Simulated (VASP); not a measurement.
```
CELL_PARAMETERS angstrom
      1.59122    -2.75608     0.00000
      1.59122     2.75608     0.00000
      0.00000     0.00000     5.18010
ATOMIC_POSITIONS crystal
  Ga 0.66667 0.33333 0.50003
  Ga 0.33333 0.66667 0.00003
  N  0.66667 0.33333 0.87697
  N  0.33333 0.66667 0.37697
```

The numbers are results of PBEsol GGA, VASP's PBE PAW potentials (set 64) (plane waves; VASP), not measurements. Settings: 650 eV cut-off, 7×7×4 Γ-centred mesh, Gaussian smearing of 0.050 eV, potentials Ga_d N.

Problem. Give the elastic stiffness tensor with the ions relaxed (GPa, in the frame of the cell).

Solution. 
```json
[
 {"": "xx", "xx": "346", "yy": "127", "zz": "92.2", "yz": "0.0", "xz": "0.0", "xy": "0.0"},
 {"": "yy", "xx": "127", "yy": "346", "zz": "92.2", "yz": "0.0", "xz": "0.0", "xy": "0.0"},
 {"": "zz", "xx": "92.2", "yy": "92.2", "zz": "385", "yz": "0.0", "xz": "0.0", "xy": "0.0"},
 {"": "yz", "xx": "0.0", "yy": "0.0", "zz": "0.0", "yz": "92.6", "xz": "0.0", "xy": "0.0"},
 {"": "xz", "xx": "0.0", "yy": "0.0", "zz": "0.0", "yz": "0.0", "xz": "92.6", "xy": "0.0"},
 {"": "xy", "xx": "0.0", "yy": "0.0", "zz": "0.0", "yz": "0.0", "xz": "0.0", "xy": "109"}
]
```

Problem. Predict the Hill bulk modulus, Hill shear modulus, Young's modulus, Poisson's ratio.

Solution. 
```yaml
hill_bulk_modulus: 1890 kbar
hill_shear_modulus: 108 GPa
Young's modulus: 273 GPa
Poisson's ratio: 0.259
```

Measured: C11 390 GPa (computed value off by -11.2 %), C33 398 GPa (computed value off by -3.3 %), C44 105 GPa (computed value off by -11.8 %), as given by Oses et al., (2018), arXiv:1811.08464. The calculation is for a static lattice, while the measured C11, C33, C44 hold thermal and zero-point effects, which are part of the difference.

The compound is GaN in the wurtzite structure. It was relaxed first.
